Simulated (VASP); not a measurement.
# A VASP study of SiOF (BLYP): structure first, properties next

Aim: relax SiOF, then compute properties on the relaxed cell. The steps: full relaxation (BLYP), second relaxation, single point with fields (BLYP), bands along the symmetry lines (BLYP), total and projected DOS (BLYP), independent-particle dielectric function (BLYP), zone-centre phonons (BLYP) and self-consistent run (BLYP), changed input. The cell is invented: it takes the structure of a Materials Project entry for TiOF (space group 123 there), with some of its atoms replaced by other elements, volume scaled by an estimate. It may not be a known or stable phase.

Calculated with VASP 6.6.1; BLYP; plane waves and PAW (Si, F, O); invented cell.

## 1. The starting structure

Before any relaxation, the start is as follows. Symmetry: P4/mmm, No. 123, tetragonal system. Conventional cell: a = 3.114 Å, b = 3.114 Å, c = 4.281 Å, α = 90.00°, β = 90.00°, γ = 90.00°. Nearest to Si lie 2 F at 2.14 Å and 4 O at 2.20 Å. F has 2 Si at 2.14 Å nearest. Nearest to O lie 4 Si at 2.20 Å. It derives from TiOF. it takes the structure of a Materials Project entry for TiOF (space group 123 there), with some of its atoms replaced by other elements, volume scaled by an estimate. Farther neighbours and most contacts between anions are not listed.

Structure file:

```xyz
3
Lattice="3.1137 0.0000 0.0000 0.0000 3.1137 0.0000 0.0000 0.0000 4.2805" Properties=species:S:1:pos:R:3 pbc="T T T"
Si    0.0000    0.0000    0.0000
F     0.0000    0.0000    2.1403
O     1.5568    1.5568    0.0000
```

## 2. Full relaxation (BLYP)

Properties are meant for the cell that this level of theory prefers, so cell and atoms are relaxed first (ISIF = 3) until forces and stress are small; EDIFFG sets the threshold. BLYP comes from molecular chemistry and underbinds dense solids.

Input file INCAR:

```
SYSTEM = SiOF
PREC = Accurate
ENCUT = 520
EDIFF = 1E-06
NELM = 100
ISMEAR = 0
SIGMA = 0.05
LREAL = .FALSE.
ALGO = Normal
GGA = B5
ALDAX = 1
AGGAX = 1
AGGAC = 1
ALDAC = 0
LORBIT = 11
LWAVE = .FALSE.
LCHARG = .FALSE.
IBRION = 2
NSW = 60
ISIF = 3
EDIFFG = -0.01
```

Input file POSCAR:

```
SiOF
1.0
    3.1136550000      0.0000000000      0.0000000000
    0.0000000000      3.1136550000      0.0000000000
    0.0000000000      0.0000000000      4.2805400000
Si F O
1 1 1
Direct
    0.0000000000      0.0000000000      0.0000000000
    0.0000000000      0.0000000000      0.5000000000
    0.5000000000      0.5000000000      0.0000000000
```

Input file KPOINTS:

```
Automatic mesh
0
Gamma
7 7 5
0 0 0
```

Potentials, in the order of the species: Si, F and O (PBE family, release 64).

Launch:

```
$ mpirun -np 1 vasp_std
```

Planned after this: second relaxation; single point with fields (BLYP); bands along the symmetry lines (BLYP); total and projected DOS (BLYP); independent-particle dielectric function (BLYP); zone-centre phonons (BLYP); self-consistent run (BLYP), changed input.

What does the calculation give for the relaxed volume, highest zone-centre mode and imaginary zone-centre modes?

With BLYP, SiOF relaxes to 10.98 Å³/atom in space group P4/mmm (held by the symmetry of the run) and comes out as a metal. Bands along the symmetry lines (BLYP): Of the bands kept, 1 crosses the Fermi level on this path. Zone-centre phonons (BLYP): The highest mode in this list at Γ, 396.0 cm⁻¹, is mostly motion of O (75 % of the kinetic energy). 3 modes are imaginary, down to 441.4i cm⁻¹: the energy falls along them.

- relaxed volume: 10.98 Å³/atom
- relaxed conventional cell a, b, c: 2.909, 2.909, 3.891 Å
- band gap: none, a metal
- highest zone-centre mode: 396 cm⁻¹
- imaginary zone-centre modes: 3, down to 441i cm⁻¹

The k-sampling is coarse for a metal, so the Fermi level, pressures and the shape of the cell carry errors. With an odd electron count and no spin the cell is a metal by construction. Imaginary modes at Γ mean that the cell would distort to a lower symmetry. No search among competing phases was made. All values are for a static lattice at zero temperature.

Wall times in the study that this comes from, which may hold more runs than are used here (VASP, BLYP, SiOF, 3 atoms, cutoff 520 eV), all on 1 MPI rank of Intel Xeon Platinum 8375C at 2.90GHz (Ice Lake), shared host:

| run | k-mesh | wall time |
| --- | --- | --- |
| cell relaxation | 7×7×5 | 53 s |
| cell relaxation | 8×8×6 | 25 s |
| SCF | 8×8×6 | 21 s |
| SCF and bands | 8×8×6 | 33 s |
| SCF and DOS | 11×11×9 | 36 s |
| SCF and optical response | 11×11×9 | 74 s |
| DFPT phonons | 8×8×6 | 4.2 min |
| SCF (not converged) | 8×8×6 | 58 s |

[Lines on the potential files, build, host, timing and source positions are cut from VASP's logs without a mark.]

[Logs are printed without paths, hosts, clocks, repeated set-up lines and the standing remarks that a program may print on its own settings, such as how far it seeks lower states.]

[Hosts, paths, dates, database ids (printed as entryN), source tags and the programs' standing remarks are cut or masked in the printed files.]

[A measured line is paired with the nearest computed mode of its activity, which favours agreement.]

[In band tables of VASP the shares of atoms and orbitals are scaled to a sum of 1 inside the atoms' spheres.]
